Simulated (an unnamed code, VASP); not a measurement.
# Cross-check of BaZrO3 between VASP and the unnamed code

One calculation is typed for both programs; each brings its own data sets and cutoff. How far apart do they land?

Main program and level: unnamed code; plane waves, with VASP 6.6.1 beside it; zone-centre phonons at LDA and zone-centre phonons at r2SCAN.

## (1) The structure

Symmetry: Pm-3m, No. 221, cubic system. Conventional cell: a = 4.159 Å, b = 4.159 Å, c = 4.159 Å, α = 90.00°, β = 90.00°, γ = 90.00°. Nearest to Ba lie 12 O at 2.94 Å. Nearest to Zr lie 6 O at 2.08 Å. Nearest to O lie 2 Zr at 2.08 Å and 4 Ba at 2.94 Å. Farther neighbours and most contacts between anions are not listed.

Coordinates:

```cif
data_structure
_symmetry_space_group_name_H-M 'Pm-3m'
_symmetry_Int_Tables_number 221
_cell_length_a 4.1592
_cell_length_b 4.1592
_cell_length_c 4.1592
_cell_angle_alpha 90.000
_cell_angle_beta 90.000
_cell_angle_gamma 90.000
_cell_volume 71.95
loop_
_atom_site_label
_atom_site_type_symbol
_atom_site_symmetry_multiplicity
_atom_site_Wyckoff_symbol
_atom_site_fract_x
_atom_site_fract_y
_atom_site_fract_z
_atom_site_occupancy
Ba1 Ba 1 a 0.00000 0.00000 0.00000 1
Zr1 Zr 1 b 0.50000 0.50000 0.50000 1
O1 O 3 c 0.50000 0.50000 0.00000 1
```

## (2) VASP: zone-centre phonons, LDA

Second derivatives magnify differences that forces hide, and they need a tight electronic threshold.

Lines of VASP's logs that name or quote its potential files are left out.

Contents of INCAR:

```
SYSTEM = BaZrO3
PREC = Accurate
ENCUT = 520
EDIFF = 1E-08
NELM = 100
ISMEAR = 0
SIGMA = 0.03
LREAL = .FALSE.
ALGO = Normal
GGA = CA
NBANDS = 26
LORBIT = 11
LWAVE = .FALSE.
LCHARG = .FALSE.
KPAR = 4
IBRION = 6
NFREE = 2
POTIM = 0.015
NSW = 1
ISIF = 2
```

Contents of POSCAR:

```
BaZrO3
1.0
    4.1592118745      0.0000000000      0.0000000000
    0.0000000000      4.1592118745      0.0000000000
    0.0000000000      0.0000000000      4.1592118745
Ba Zr O
1 1 3
Direct
    0.0000000000      0.0000000000      0.0000000000
    0.5000000000      0.5000000000      0.5000000000
    0.5000000000      0.5000000000      0.0000000000
    0.5000000000      0.0000000000      0.5000000000
    0.0000000000      0.5000000000      0.5000000000
```

Contents of KPOINTS:

```
Automatic mesh
0
Gamma
6 6 6
0 0 0
```

The projector-augmented-wave data sets are Ba_sv, Zr_sv and O (LDA family, release 64).

The run is started by

```sh
> mpirun -np 4 vasp_std
```

Numbers of over 12 decimals in the logs are rounded to 6 here.

The log of the run:

```text
[banner, memory and clock lines left out]
running    4 mpi-ranks, on    1 nodes
 distrk:  each k-point on    1 cores,    4 groups
 distr:  one band on    1 cores,    1 groups

 POSCAR found type information on POSCAR BaZrO
 POSCAR found :  3 types and       5 ions
 LDA part: xc-table for (Slater(with rela. corr.)+CA(PZ))
 , standard interpolation
 POSCAR, INCAR and KPOINTS ok, starting setup
 FFT: planning ... GRIDC
 FFT: planning ... GRID_SOFT
 FFT: planning ... GRID
 WAVECAR not read
 entering main loop
       N       E                     dE             d eps       ncg     rms          rms(c)
DAV:   1     0.310234541219E+03    0.31023E+03   -0.22090E+04  1040   0.151E+03
DAV:   2    -0.330644494382E+02   -0.34330E+03   -0.33653E+03  1286   0.370E+02
DAV:   3    -0.526567173758E+02   -0.19592E+02   -0.19545E+02  1686   0.850E+01
DAV:   4    -0.530629376957E+02   -0.40622E+00   -0.40591E+00  1456   0.104E+01
DAV:   5    -0.530735957202E+02   -0.10658E-01   -0.10657E-01  1472   0.121E+00    0.306E+01
DAV:   6    -0.459787293846E+02    0.70949E+01   -0.40363E+01  1260   0.406E+01    0.140E+01
DAV:   7    -0.458103186108E+02    0.16841E+00   -0.30331E+00  1430   0.100E+01    0.849E+00
DAV:   8    -0.457457210744E+02    0.64598E-01   -0.32807E-01  1322   0.434E+00    0.681E-01
DAV:   9    -0.457416345194E+02    0.40866E-02   -0.49243E-02  1542   0.130E+00    0.489E-01
DAV:  10    -0.457416021403E+02    0.32379E-04   -0.12589E-02  1408   0.946E-01    0.251E-01
DAV:  11    -0.457412490055E+02    0.35313E-03   -0.21866E-03  1286   0.406E-01    0.287E-02
DAV:  12    -0.457412505914E+02   -0.15860E-05   -0.11145E-04  1444   0.735E-02    0.264E-02
DAV:  13    -0.457412488552E+02    0.17362E-05   -0.84242E-06  1310   0.205E-02    0.259E-03
DAV:  14    -0.457412488826E+02   -0.27388E-07   -0.73192E-07  1506   0.676E-03    0.301E-03
DAV:  15    -0.457412488656E+02    0.16972E-07   -0.74925E-08  1370   0.239E-03    0.567E-04
DAV:  16    -0.457412488650E+02    0.59572E-09   -0.11315E-08   894   0.765E-04
   1 F= -.45741249E+02 E0= -.45741249E+02  d E =-.605029E-20
[... from here on, the cycles between the ionic steps are left out ...]
   2 F= -.45740813E+02 E0= -.45740813E+02  d E =-.926661E-40
   3 F= -.45740813E+02 E0= -.45740813E+02  d E =-.111065E-37
   4 F= -.45740160E+02 E0= -.45740160E+02  d E =-.575668E-38
   5 F= -.45740160E+02 E0= -.45740160E+02  d E =-.580469E-38
   6 F= -.45740978E+02 E0= -.45740978E+02  d E =-.119941E-37
   7 F= -.45740978E+02 E0= -.45740978E+02  d E =-.119861E-37
   8 F= -.45739683E+02 E0= -.45739683E+02  d E =-.716442E-38
 Finite differences progress:
  Degree of freedom:   4/  4
  Displacement:        1/  2
  Total:               7/  8
 bond charge predicted
       N       E                     dE             d eps       ncg     rms          rms(c)
DAV:   1    -0.457362664020E+02    0.34164E-02   -0.40564E+00  2084   0.104E+01    0.248E-01
DAV:   2    -0.457404233265E+02   -0.41569E-02   -0.64573E-02  2460   0.121E+00    0.150E-01
DAV:   3    -0.457396998170E+02    0.72351E-03   -0.38662E-03  2578   0.346E-01    0.541E-02
DAV:   4    -0.457396884690E+02    0.11348E-04   -0.34188E-04  2556   0.110E-01    0.295E-02
DAV:   5    -0.457396843525E+02    0.41164E-05   -0.15150E-05  3000   0.278E-02    0.163E-02
DAV:   6    -0.457396829161E+02    0.14364E-05   -0.39244E-06  2656   0.164E-02    0.364E-03
DAV:   7    -0.457396828334E+02    0.82700E-07   -0.86649E-07  2602   0.622E-03    0.161E-03
DAV:   8    -0.457396828277E+02    0.56843E-08   -0.12865E-07  2372   0.265E-03    0.529E-04
DAV:   9    -0.457396828246E+02    0.30768E-08   -0.26071E-08  1982   0.109E-03
   9 F= -.45739683E+02 E0= -.45739683E+02  d E =-.713018E-38
 Finite differences progress:
  Degree of freedom:   4/  4
  Displacement:        2/  2
  Total:               8/  8
```

Hardware: 4 MPI ranks of AMD EPYC 7R43 (Zen 3), shared host.

OUTCAR, selected parts (step 2):

```text
ion  position               nearest neighbor table
   1  0.000  0.000  0.000-   3 2.94   4 2.94   5 2.94   4 2.94   5 2.94   3 2.94   5 2.94   5 2.94
                             3 2.94   4 2.94   4 2.94   3 2.94   2 3.60   2 3.60   2 3.60   2 3.60
   2  0.500  0.500  0.500-   3 2.08   4 2.08   5 2.08   3 2.08   4 2.08   5 2.08   1 3.60   1 3.60
                             1 3.60   1 3.60   1 3.60   1 3.60   1 3.60   1 3.60
   3  0.500  0.500  0.000-   2 2.08   2 2.08   1 2.94   1 2.94   1 2.94   1 2.94
   4  0.500  0.000  0.500-   2 2.08   2 2.08   1 2.94   1 2.94   1 2.94   1 2.94
   5  0.000  0.500  0.500-   2 2.08   2 2.08   1 2.94   1 2.94   1 2.94   1 2.94

  LATTYP: Found a simple cubic cell.
 ALAT       =     4.1592118745

 Subroutine GETGRP returns: Found 48 space group operations
 (whereof 48 operations were pure point group operations)

The static configuration has the point symmetry O_h .

 Found     20 irreducible k-points:

   k-points           NKPTS =     20   k-points in BZ     NKDIM =     20   number of bands    NBANDS=     26

   dimension x,y,z NGX =    32 NGY =   32 NGZ =   32
   dimension x,y,z NGXF=    64 NGYF=   64 NGZF=   64

   ENCUT  =  520.0 eV  38.22 Ry    6.18 a.u.   7.73  7.73  7.73*2*pi/ulx,y,z

   NELECT =      40.0000    total number of electrons

 k-points in reciprocal lattice and weights: Automatic mesh
   0.00000000  0.00000000  0.00000000       0.005
   0.16666667  0.00000000  0.00000000       0.028
   0.33333333  0.00000000  0.00000000       0.028
   0.50000000  0.00000000  0.00000000       0.014
   0.16666667  0.16666667  0.00000000       0.056
   0.33333333  0.16666667  0.00000000       0.111
   0.50000000  0.16666667  0.00000000       0.056
   0.33333333  0.33333333  0.00000000       0.056
   0.50000000  0.33333333  0.00000000       0.056
[...]
0.50000000  0.50000000  0.33333333       0.028
   0.50000000  0.50000000  0.50000000       0.005

 average (electrostatic) potential at core
       1 -32.6711       2 -77.6708       3 -70.3501       4 -70.3488       5 -70.3488

 E-fermi :   3.9070

 k-point     1 :       0.0000    0.0000    0.0000
  band No.  band energies     occupation
    ...
     16       2.6001      2.00000
     17       2.6012      2.00000
     18       3.4485      2.00000
     19       3.4492      2.00000
     20       3.4492      2.00000
     21       6.7556      0.00000
     22       6.7568      0.00000
     23       6.7568      0.00000
     24       8.1807      0.00000
     25       8.1810      0.00000
    ...

 k-point     2 :       0.1667    0.0000    0.0000
  band No.  band energies     occupation
    ...
     16       2.3385      2.00000
     17       2.3875      2.00000
     18       2.7602      2.00000
     19       3.3633      2.00000
     20       3.3635      2.00000
     21       6.8590      0.00000
     22       7.4027      0.00000
     23       7.4028      0.00000
     24       8.6406      0.00000
     25       8.6521      0.00000
    ...

 k-point     3 :       0.3333    0.0000    0.0000
  band No.  band energies     occupation
    ...
     16       1.9771      2.00000
     17       2.0147      2.00000
     18       2.0332      2.00000
     19       3.2606      2.00000
     20       3.2609      2.00000
     21       7.0937      0.00000
     22       8.6958      0.00000
     23       8.6971      0.00000
     24       9.5685      0.00000
     25       9.7139      0.00000
    ...

 POSITION                                       TOTAL-FORCE (eV/Angst)
 -----------------------------------------------------------------------------------
      0.00000      0.00000      0.00000         0.000000      0.000000     -0.017956
      2.07961      2.07961      2.07961        -0.000000      0.000000     -0.089251
      2.07961      2.07961     -0.01500         0.000000      0.000000      0.208924
      2.07961      0.00000      2.07961        -0.000000      0.000000     -0.050858
      0.00000      2.07961      2.07961         0.000000      0.000000     -0.050858
 -----------------------------------------------------------------------------------
    total drift:                               -0.000000     -0.000000      0.000216

  FREE ENERGIE OF THE ION-ELECTRON SYSTEM (eV)
  ---------------------------------------------------
  free  energy   TOTEN  =       -45.7396828246 eV

  energy  without entropy=      -45.7396828246  energy(sigma->0) =      -45.73968282

 Eigenvectors and eigenvalues of the dynamical matrix
 ----------------------------------------------------

   1 f  =   15.687480 THz    98.567346 2PiTHz  523.278018 cm-1    64.878176 meV
             X         Y         Z           dx          dy          dz
      0.000000  0.000000  0.000000     0.000000   -0.000000   -0.023936
      2.079606  2.079606  2.079606     0.000000   -0.000000   -0.158820
      2.079606  2.079606  0.000000     0.000000   -0.000000    0.927328
      2.079606  0.000000  2.079606     0.000000    0.000000   -0.239025
      0.000000  2.079606  2.079606    -0.000000   -0.000000   -0.239025

   2 f  =   15.687480 THz    98.567346 2PiTHz  523.278018 cm-1    64.878176 meV
             X         Y         Z           dx          dy          dz
      0.000000  0.000000  0.000000     0.019798    0.013454    0.000000
      2.079606  2.079606  2.079606     0.131359    0.089266    0.000000
      2.079606  2.079606  0.000000     0.197697    0.134347    0.000000
      2.079606  0.000000  2.079606     0.197697   -0.521215    0.000000
      0.000000  2.079606  2.079606    -0.766989    0.134347   -0.000000

   3 f  =   15.687480 THz    98.567346 2PiTHz  523.278018 cm-1    64.878176 meV
             X         Y         Z           dx          dy          dz
      0.000000  0.000000  0.000000    -0.013454    0.019798    0.000000
      2.079606  2.079606  2.079606    -0.089266    0.131359   -0.000000
      2.079606  2.079606  0.000000    -0.134347    0.197697    0.000000
      2.079606  0.000000  2.079606    -0.134347   -0.766989   -0.000000
      0.000000  2.079606  2.079606     0.521215    0.197697   -0.000000

   4 f  =    5.890822 THz    37.013125 2PiTHz  196.496662 cm-1    24.362470 meV
             X         Y         Z           dx          dy          dz
      0.000000  0.000000  0.000000     0.070842    0.254828   -0.009800
      2.079606  2.079606  2.079606    -0.196551   -0.707019    0.027190
      2.079606  2.079606  0.000000     0.116599    0.419423   -0.003911
      2.079606  0.000000  2.079606     0.116599    0.101707   -0.016130
      0.000000  2.079606  2.079606     0.028275    0.419423   -0.016130

   5 f  =    5.890822 THz    37.013125 2PiTHz  196.496662 cm-1    24.362470 meV
             X         Y         Z           dx          dy          dz
      0.000000  0.000000  0.000000     0.255001   -0.070897   -0.000171
      2.079606  2.079606  2.079606    -0.707499    0.196703    0.000473
      2.079606  2.079606  0.000000     0.419707   -0.116689   -0.000068
      2.079606  0.000000  2.079606     0.419707   -0.028296   -0.000281
      0.000000  2.079606  2.079606     0.101777   -0.116689   -0.000281

   6 f  =    5.890822 THz    37.013125 2PiTHz  196.496662 cm-1    24.362470 meV
             X         Y         Z           dx          dy          dz
      0.000000  0.000000  0.000000    -0.002789   -0.009396   -0.264492
      2.079606  2.079606  2.079606     0.007739    0.026070    0.733831
      2.079606  2.079606  0.000000    -0.004591   -0.015465   -0.105564
      2.079606  0.000000  2.079606    -0.004591   -0.003750   -0.435328
      0.000000  2.079606  2.079606    -0.001113   -0.015465   -0.435328

   7 f  =    5.349198 THz    33.610005 2PiTHz  178.430055 cm-1    22.122497 meV
             X         Y         Z           dx          dy          dz
      0.000000  0.000000  0.000000     0.000000    0.000000    0.000000
      2.079606  2.079606  2.079606    -0.000000   -0.000000   -0.000000
      2.079606  2.079606  0.000000    -0.011395    0.050938    0.000000
      2.079606  0.000000  2.079606     0.011395   -0.000000   -0.705178
      0.000000  2.079606  2.079606    -0.000000   -0.050938    0.705178

   8 f  =    5.349198 THz    33.610005 2PiTHz  178.430055 cm-1    22.122497 meV
             X         Y         Z           dx          dy          dz
      0.000000  0.000000  0.000000    -0.000000    0.000000   -0.000000
      2.079606  2.079606  2.079606     0.000000   -0.000000    0.000000
      2.079606  2.079606  0.000000    -0.598726    0.374405   -0.000000
      2.079606  0.000000  2.079606     0.598726    0.000000    0.036720
      0.000000  2.079606  2.079606     0.000000   -0.374405   -0.036720

   9 f  =    5.349198 THz    33.610005 2PiTHz  178.430055 cm-1    22.122497 meV
             X         Y         Z           dx          dy          dz
      0.000000  0.000000  0.000000     0.000000   -0.000000    0.000000
      2.079606  2.079606  2.079606    -0.000000    0.000000   -0.000000
      2.079606  2.079606  0.000000    -0.376029   -0.597684    0.000000
      2.079606  0.000000  2.079606     0.376029   -0.000000   -0.037097
      0.000000  2.079606  2.079606     0.000000    0.597684    0.037097

  10 f  =    3.160942 THz    19.860784 2PiTHz  105.437674 cm-1    13.072600 meV
             X         Y         Z           dx          dy          dz
      0.000000  0.000000  0.000000     0.649136   -0.017096   -0.105028
      2.079606  2.079606  2.079606    -0.321137    0.008458    0.051959
      2.079606  2.079606  0.000000    -0.435980    0.011482    0.042552
      2.079606  0.000000  2.079606    -0.435980    0.006926    0.070540
      0.000000  2.079606  2.079606    -0.262998    0.011482    0.070540

  11 f  =    3.160942 THz    19.860784 2PiTHz  105.437674 cm-1    13.072600 meV
             X         Y         Z           dx          dy          dz
      0.000000  0.000000  0.000000    -0.012472   -0.657004    0.029857
      2.079606  2.079606  2.079606     0.006170    0.325029   -0.014771
      2.079606  2.079606  0.000000     0.008377    0.441264   -0.012096
      2.079606  0.000000  2.079606     0.008377    0.266185   -0.020053
      0.000000  2.079606  2.079606     0.005053    0.441264   -0.020053

  12 f  =    3.160942 THz    19.860784 2PiTHz  105.437674 cm-1    13.072600 meV
             X         Y         Z           dx          dy          dz
      0.000000  0.000000  0.000000     0.105677    0.027472    0.648674
      2.079606  2.079606  2.079606    -0.052280   -0.013591   -0.320909
      2.079606  2.079606  0.000000    -0.070976   -0.018451   -0.262811
      2.079606  0.000000  2.079606    -0.070976   -0.011130   -0.435670
      0.000000  2.079606  2.079606    -0.042815   -0.018451   -0.435670

  13 f/i=    0.001632 THz     0.010255 2PiTHz    0.054440 cm-1     0.006750 meV
             X         Y         Z           dx          dy          dz
      0.000000  0.000000  0.000000    -0.083327    0.063941    0.696880
      2.079606  2.079606  2.079606    -0.067883    0.052090    0.567721
      2.079606  2.079606  0.000000    -0.028453    0.021833    0.237889
      2.079606  0.000000  2.079606    -0.028453    0.021827    0.237958
      0.000000  2.079606  2.079606    -0.028445    0.021833    0.237958

  14 f/i=    0.001632 THz     0.010255 2PiTHz    0.054440 cm-1     0.006750 meV
             X         Y         Z           dx          dy          dz
      0.000000  0.000000  0.000000     0.272296    0.649460   -0.027031
      2.079606  2.079606  2.079606     0.221829    0.529089   -0.022021
      2.079606  2.079606  0.000000     0.092979    0.221765   -0.009227
      2.079606  0.000000  2.079606     0.092979    0.221702   -0.009230
      0.000000  2.079606  2.079606     0.092952    0.221765   -0.009230

  15 f/i=    0.001632 THz     0.010255 2PiTHz    0.054440 cm-1     0.006750 meV
             X         Y         Z           dx          dy          dz
      0.000000  0.000000  0.000000     0.644659   -0.266059    0.101495
      2.079606  2.079606  2.079606     0.525178   -0.216748    0.082684
      2.079606  2.079606  0.000000     0.220126   -0.090849    0.034647
      2.079606  0.000000  2.079606     0.220126   -0.090823    0.034656
      0.000000  2.079606  2.079606     0.220063   -0.090849    0.034656

 ELASTIC MODULI CONTR FROM IONIC RELAXATION (kBar)
 Direction    XX          YY          ZZ          XY          YZ          ZX
 --------------------------------------------------------------------------------
 XX           0.0000      0.0000      0.0000      0.0000      0.0000      0.0000
 YY           0.0000      0.0000      0.0000      0.0000      0.0000      0.0000
 ZZ           0.0000      0.0000      0.0000      0.0000      0.0000      0.0000
 XY           0.0000      0.0000      0.0000      0.0000      0.0000      0.0000
 YZ           0.0000      0.0000      0.0000      0.0000      0.0000      0.0000
 ZX           0.0000      0.0000      0.0000      0.0000      0.0000      0.0000
 --------------------------------------------------------------------------------

 total charge
# of ion       s       p       d       tot
------------------------------------------
    1        2.000   5.619   0.290   7.909
    2        2.211   6.098   1.486   9.795
    3        1.551   3.475   0.000   5.027
    4        1.551   3.475   0.000   5.027
    5        1.551   3.475   0.000   5.027
--------------------------------------------------
tot          8.865  22.143   1.775  32.783

[... 3 further parts left out ...]
```

[end of part 1 of 2]

[Lines on the potential files, build, host, timing and source positions are cut from VASP's logs without a mark.]

[Logs are printed without paths, hosts, clocks, repeated set-up lines and the standing remarks that a program may print on its own settings, such as how far it seeks lower states.]

[Hosts, paths, dates, database ids (printed as entryN), source tags and the programs' standing remarks are cut or masked in the printed files.]
